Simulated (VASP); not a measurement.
# Li2Pt (P6/mmm) in VASP: single point with PBEsol

Aim: the single point of Li2Pt with PBEsol.

Everything below comes from runs of VASP 6.6.1. Logs are shortened: lines on timing, memory, paths and dates and some standing lists are left out, and cuts for length are marked.

## (1) The cell of the first run

It takes space group P6/mmm (No. 191, hexagonal). Conventional cell: a = 4.186 Å, b = 4.186 Å, c = 2.661 Å, α = 90.00°, β = 90.00°, γ = 120.00°. Li (site symmetry -6m2) has 5 Li at 2.42 to 2.66 Å and 6 Pt at 2.76 Å within 3.2 Å. Pt (site symmetry 6/mmm) has 2 Pt at 2.66 Å and 12 Li at 2.76 Å within 3.5 Å.

## (2) Single point, PBEsol

The input, POSCAR:

```
Li2Pt
1.0
    4.1860000000      0.0000000000      0.0000000000
   -2.0930000000      3.6251823402      0.0000000000
    0.0000000000      0.0000000000      2.6610000000
Li Pt
2 1
Direct
    0.3333333333      0.6666666667      0.5000000000
    0.6666666667      0.3333333333      0.5000000000
    0.0000000000      0.0000000000      0.0000000000
```

The input, INCAR.step1:

```
SYSTEM = Li2Pt
ALGO = Normal
EDIFF = 1E-6
ENCUT = 650
GGA = PS
GGA_COMPAT = .False.
ISIF = 2
ISMEAR = -1
LASPH = .True.
LCHARG = .True.
LMAXMIX = 4
LORBIT = 11
LREAL = .False.
LWAVE = .False.
NBANDS = 19
NEDOS = 2001
NELM = 120
PREC = Accurate
SIGMA = 0.1
```

The input, KPOINTS.step1:

```
k-points
0
Gamma
  6 6 9
  0 0 0
```

The input, INCAR.step2:

```
SYSTEM = Li2Pt
ALGO = Normal
EDIFF = 1E-6
ENCUT = 650
GGA = PS
GGA_COMPAT = .False.
ICHARG = 11
ISIF = 2
ISMEAR = -5
LASPH = .True.
LCHARG = .False.
LMAXMIX = 4
LORBIT = 11
LREAL = .False.
LWAVE = .False.
NEDOS = 1001
NELM = 120
PREC = Accurate
SIGMA = 0.1
```

The input, KPOINTS.step2:

```
k-points
0
Gamma
  9 9 14
  0 0 0
```

Potentials or basis: VASP PAW PBE potentials, release 64 (Li_sv, Pt_sv_GW).

The run is started by

```console
$ cat potpaw_PBE.64/Li_sv/POTCAR potpaw_PBE.64/Pt_sv_GW/POTCAR > POTCAR
$ cp INCAR.step1 INCAR
$ cp KPOINTS.step1 KPOINTS
$ mpirun -np 1 vasp_std > vasp.out
$ cp INCAR.step2 INCAR
$ cp KPOINTS.step2 KPOINTS
$ mpirun -np 1 vasp_std > vasp.out
```

OUTCAR:

```text
SYSTEM = Li2Pt
   EDIFF = 1E-6
   ENCUT = 650
   GGA = PS
   ICHARG = 11
   ISIF = 2
   ISMEAR = -5
   LASPH = .True.
   LORBIT = 11
   LREAL = .False.
   NELM = 120
   PREC = Accurate

 ion  position               nearest neighbor table
   1  0.333  0.667  0.500-   2 2.42   2 2.42   2 2.42   3 2.76   3 2.76   3 2.76   3 2.76   3 2.76
                             3 2.76
   2  0.667  0.333  0.500-   1 2.42   1 2.42   1 2.42   3 2.76   3 2.76   3 2.76   3 2.76   3 2.76
                             3 2.76
   3  0.000  0.000  0.000-   1 2.76   2 2.76   1 2.76   2 2.76   1 2.76   1 2.76   2 2.76   2 2.76
                             2 2.76   2 2.76   1 2.76   1 2.76

  LATTYP: Found a hexagonal cell.
 ALAT       =     4.1860000000
 C/A-ratio  =     0.6356903966

  Lattice vectors:

 A1 = (   4.1860000000,   0.0000000000,   0.0000000000)
 A2 = (  -2.0930000000,   3.6251823402,   0.0000000000)
 A3 = (   0.0000000000,   0.0000000000,   2.6610000000)

Analysis of symmetry for initial positions (statically):
=====================================================================
 Subroutine PRICEL returns:
 Original cell was already a primitive cell.

 Routine SETGRP: Setting up the symmetry group for a
 hexagonal supercell.

 Subroutine GETGRP returns: Found 24 space group operations
 (whereof 24 operations were pure point group operations)
 out of a pool of 24 trial point group operations.

The static configuration has the point symmetry D_6h.

Analysis of symmetry for dynamics (positions and initial velocities):
=====================================================================
 Subroutine PRICEL returns:
 Original cell was already a primitive cell.

 Routine SETGRP: Setting up the symmetry group for a
 hexagonal supercell.

 Subroutine GETGRP returns: Found 24 space group operations
 (whereof 24 operations were pure point group operations)
 out of a pool of 24 trial point group operations.

The dynamic configuration has the point symmetry D_6h.

 Subroutine INISYM returns: Found 24 space group operations
 (whereof 24 operations are pure point group operations),
 and found     1 'primitive' translations

----------------------------------------------------------------------------------------

                                     Primitive cell

  volume of cell :      40.3807

  direct lattice vectors                    reciprocal lattice vectors
     4.186000000  0.000000000  0.000000000     0.238891543  0.137924097  0.000000000
    -2.093000000  3.625182340  0.000000000     0.000000000  0.275848194  0.000000000
     0.000000000  0.000000000  2.661000000     0.000000000  0.000000000  0.375798572

  length of vectors
     4.186000000  4.186000000  2.661000000     0.275848194  0.275848194  0.375798572

  position of ions in fractional coordinates (direct lattice)
     0.333333333  0.666666667  0.500000000
     0.666666667  0.333333333  0.500000000
     0.000000000  0.000000000  0.000000000

  ion indices of the primitive-cell ions
   primitive index   ion index
                 1           1
                 2           2
                 3           3

----------------------------------------------------------------------------------------

 KPOINTS: k-points

Automatic generation of k-mesh.
 Grid dimensions read from file:
 generate k-points for:    9    9   14

 Generating k-lattice:

  Cartesian coordinates                     Fractional coordinates (reciprocal lattice)
     0.026543505  0.015324900  0.000000000     0.111111111 -0.000000000  0.000000000
     0.000000000  0.030649799  0.000000000     0.000000000  0.111111111  0.000000000
     0.000000000  0.000000000  0.026842755     0.000000000  0.000000000  0.071428571

  Length of vectors
     0.030649799  0.030649799  0.026842755

  Shift w.r.t. Gamma in fractional coordinates (k-lattice)
     0.000000000  0.000000000  0.000000000

 TETIRR: Found   1148 inequivalent tetrahedra from     6804

 Subroutine IBZKPT returns following result:
 ===========================================

 Found     96 irreducible k-points:

 Following reciprocal coordinates:
            Coordinates               Weight
  0.000000  0.000000  0.000000      1.000000
  0.111111  0.000000  0.000000      6.000000
  0.222222  0.000000  0.000000      6.000000
  0.333333 -0.000000  0.000000      6.000000
  0.444444  0.000000  0.000000      6.000000
  0.111111  0.111111  0.000000      6.000000
[... 16 lines left out ...]
  0.333333  0.222222  0.071429     24.000000
  0.333333  0.333333  0.071429      4.000000
 [... further k-points ...]
   k-points           NKPTS =     96   k-points in BZ     NKDIM =     96   number of bands    NBANDS=     16
   number of dos      NEDOS =   1001   number of ions     NIONS =      3
   total plane-waves  NPLWV =  31104
   dimension x,y,z NGX =    36 NGY =   36 NGZ =   24
   dimension x,y,z NGXF=    72 NGYF=   72 NGZF=   48
   ions per type =               2   1
   NGX,Y,Z   is equivalent  to a cutoff of  14.30, 14.30, 14.99 a.u.
   NGXF,Y,Z  is equivalent  to a cutoff of  28.59, 28.59, 29.99 a.u.
 SYSTEM =  Li2Pt
   PREC   = accura    normal or accurate (medium, high low for compatibility)
   ISTART =      0    job   : 0-new  1-cont  2-samecut
   ICHARG =     11    charge: 1-file 2-atom 10-const
   ISPIN  =      1    spin polarized calculation?
   LNONCOLLINEAR =      F non collinear calculations
   LSORBIT =      F    spin-orbit coupling
   LASPH  =      T    aspherical Exc in radial PAW
   ENCUT  =  650.0 eV  47.77 Ry    6.91 a.u.   8.70  8.70  5.53*2*pi/ulx,y,z
   NELM   =    120;   NELMIN=  2; NELMDL=  0     # of ELM steps
   EDIFF  = 0.1E-05   stopping-criterion for ELM
   LREAL  =      F    real-space projection
   EDIFFG = 0.1E-04   stopping-criterion for IOM
   NSW    =      0    number of steps for IOM
   IBRION =     -1    ionic relax: 0-MD 1-quasi-New 2-CG
   NFREE  =      0    steps in history (QN), initial steepest desc. (CG)
   ISIF   =      2    stress and relaxation
   ISYM   =      2    0-nonsym 1-usesym 2-fastsym
   POTIM  = 0.5000    time-step for ionic-motion
   TEBEG  =    0.0;   TEEND  =   0.0 temperature during run
   PSTRESS=    0.0 pullay stress
   NELECT =      24.0000    total number of electrons
   NUPDOWN=      -1.0000    fix difference up-down
   EMIN   =  10.00;   EMAX   =-10.00  energy-range for DOS
   EFERMI =   0.00;   METHOD = LEGACY
   ISMEAR =    -5;   SIGMA  =   0.10  broadening in eV -4-tet -1-fermi 0-gaus
   EFERMI_NEDOS =   21; number of points for ismear=-14 and -15
   IALGO  =     38    algorithm
   IMIX   =      4    mixing-type and parameters
     AMIX     =   0.40;   BMIX     =  1.00
     AMIX_MAG =   1.60;   BMIX_MAG =  1.00
  volume/ion in A,a.u.               =      13.46        90.83
  Fermi-wavevector in a.u.,A,eV,Ry     =   1.376429  2.601074 25.777023  1.894558
  Thomas-Fermi vector in A             =   2.501675
   LORBIT       =     11    0 simple, 1 ext, 2 COOP (PROOUT), +10 PAW based schemes
   GGA     = PS    functional components
   LHFCALC =     F    Hartree Fock is set to
   AEXX    =    0.0000 exact exchange contribution
   IVDW    =     0    specifies the selected vdW correction
   LEPSILON=     F    determine dielectric tensor
   LRPA    =     F    only Hartree local field effects (RPA)
 non-spin polarized calculation
 Fermi weights with tetrahedron method with Bloechl corrections
  energy-cutoff  :      650.00
  volume of cell :       40.38
 maximum number of plane-waves:      1541
 NGX is ok and might be reduce to    36

 number of electron      23.9999999 magnetization

 Free energy of the ion-electron system (eV)
  ---------------------------------------------------
  ext. energy  EPLUGINS =         0.00000000
  ---------------------------------------------------
  free energy    TOTEN  =       -12.34484807 eV

  energy without entropy =      -12.34484807  energy(sigma->0) =      -12.34484807

 E-fermi :   4.8875     XC(G=0): -10.5416

 val. band max:        4.8748140531   @ k =   0.1111   0.1111   0.4286
 cond. band min:       4.7989100430   @ k =   0.3333   0.3333   0.0714
 fundamental gap:     -0.0759040100
 Fermi energy:         4.8875122727

 k-point     1 :       0.0000    0.0000    0.0000
  band No.  band energies     occupation
      1     -93.0302      2.00000
      2     -47.0684      2.00000
      3     -47.0684      2.00000
      4     -47.0449      2.00000
      5     -40.1283      2.00000
      6     -40.0156      2.00000
[... 8 lines left out ...]
     15      11.3016      0.00000
     16      11.3016      0.00000

 k-point     2 :       0.1111    0.0000    0.0000
  band No.  band energies     occupation
      1     -93.0301      2.00000
      2     -47.0686      2.00000
      3     -47.0684      2.00000
      4     -47.0448      2.00000
      5     -40.1251      2.00000
      6     -40.0186      2.00000
[... 8 lines left out ...]
     15      11.8415      0.00000
     16      12.0452      0.00000

 k-point     3 :       0.2222    0.0000    0.0000
  band No.  band energies     occupation
      1     -93.0300      2.00000
      2     -47.0694      2.00000
      3     -47.0685      2.00000
      4     -47.0448      2.00000
      5     -40.1160      2.00000
      6     -40.0270      2.00000
[... 8 lines left out ...]
     15      12.2850      0.00000
     16      13.5001      0.00000

 k-point     4 :       0.3333   -0.0000    0.0000
  band No.  band energies     occupation
      1     -93.0300      2.00000
      2     -47.0702      2.00000
      3     -47.0687      2.00000
      4     -47.0448      2.00000
      5     -40.1031      2.00000
      6     -40.0393      2.00000
[... 8 lines left out ...]
     15      12.4327      0.00000
     16      15.1653      0.00000

 k-point     5 :       0.4444    0.0000    0.0000
  band No.  band energies     occupation
      1     -93.0300      2.00000
      2     -47.0708      2.00000
      3     -47.0688      2.00000
      4     -47.0448      2.00000
      5     -40.0911      2.00000
      6     -40.0509      2.00000
[... 8 lines left out ...]
     15      12.4814      0.00000
     16      16.7488      0.00000

 k-point     6 :       0.1111    0.1111    0.0000
  band No.  band energies     occupation
      1     -93.0301      2.00000
      2     -47.0691      2.00000
      3     -47.0685      2.00000
      4     -47.0448      2.00000
      5     -40.1189      2.00000
      6     -40.0243      2.00000
[... 8 lines left out ...]
     15      12.3571      0.00000
     16      12.8437      0.00000
[... 267 lines left out ...]
 k-point    21 :       0.4444    0.1111    0.0714
  band No.  band energies     occupation
      1     -93.0290      2.00000
      2     -47.0688      2.00000
      3     -47.0672      2.00000
      4     -47.0643      2.00000
      5     -40.0852      2.00000
      6     -40.0538      2.00000
[... 8 lines left out ...]
     15      12.6600      0.00000
     16      16.3641      0.00000

 k-point    22 :       0.2222    0.2222    0.0714
  band No.  band energies     occupation
      1     -93.0291      2.00000
      2     -47.0684      2.00000
      3     -47.0673      2.00000
      4     -47.0643      2.00000
      5     -40.0944      2.00000
      6     -40.0449      2.00000
[... 8 lines left out ...]
     15      12.9088      0.00000
     16      14.5956      0.00000

 k-point    23 :       0.3333    0.2222    0.0714
  band No.  band energies     occupation
      1     -93.0290      2.00000
      2     -47.0685      2.00000
      3     -47.0676      2.00000
      4     -47.0643      2.00000
      5     -40.0818      2.00000
      6     -40.0571      2.00000
[... 8 lines left out ...]
     15      13.0224      0.00000
     16      15.4926      0.00000

 k-point    24 :       0.3333    0.3333    0.0714
  band No.  band energies     occupation
      1     -93.0289      2.00000
      2     -47.0681      2.00000
      3     -47.0681      2.00000
      4     -47.0643      2.00000
      5     -40.0694      2.00000
      6     -40.0694      2.00000
[... 8 lines left out ...]
     15      13.2159      0.00000
     16      16.0024      0.00000

 [... further k-points ...]

------------------------ aborting loop because EDIFF is reached ----------------------------------------

  FORCE on cell =-STRESS in cart. coord.  units (eV):
  Direction    XX          YY          ZZ          XY          YZ          ZX
  --------------------------------------------------------------------------------------
  -------------------------------------------------------------------------------------
  Total        0.4119577      0.4119577     -1.6183331      0.0000000     -0.0000000      0.0000000
  in kB       16.3451617     16.3451617    -64.2102761      0.0000000     -0.0000000      0.0000000
  external PRESSURE =     -10.5066509 kB  Pullay stress =       0.0000000 kB

 VOLUME and BASIS-vectors are now :
 -----------------------------------------------------------------------------
  energy-cutoff  :      650.00
  volume of cell :       40.38
      direct lattice vectors                 reciprocal lattice vectors
     4.186000000  0.000000000  0.000000000     0.238891543  0.137924097  0.000000000
    -2.093000000  3.625182340  0.000000000     0.000000000  0.275848194  0.000000000
     0.000000000  0.000000000  2.661000000     0.000000000  0.000000000  0.375798572

 POSITION                                       TOTAL-FORCE (eV/Angst)
 -----------------------------------------------------------------------------------
     -0.00000      2.41679      1.33050        -0.000000      0.000000      0.000000
      2.09300      1.20839      1.33050         0.000000      0.000000      0.000000
      0.00000      0.00000      0.00000         0.000000      0.000000      0.000000
 -----------------------------------------------------------------------------------
    total drift:                                0.000000      0.000000      0.000000

  FREE ENERGIE OF THE ION-ELECTRON SYSTEM (eV)
  ---------------------------------------------------
  free  energy   TOTEN  =       -12.3448480655 eV

  energy  without entropy=      -12.3448480655  energy(sigma->0) =      -12.34484807

 total charge

# of ion       s       p       d       f       tot
--------------------------------------------------
    1        2.037   0.074   0.000   0.000   2.110
    2        2.037   0.074   0.000   0.000   2.110
    3        5.071   6.040   7.555   0.006  18.673
--------------------------------------------------
tot          9.145   6.188   7.555   0.006  22.894
```

Wall time 35 s (1 thread of Intel Xeon 6975P-C (Granite Rapids), shared host); peak memory 0.23 GiB.

Results:

```yaml
Valence_electrons_inside_the_program's_atomic_spheres: Li 2.11; Pt 18.67
```

Caveat: the PAW data sets were made with another functional, which shifts forces and pressure a little; spin-orbit coupling is left out, which moves the levels of the heavy elements.
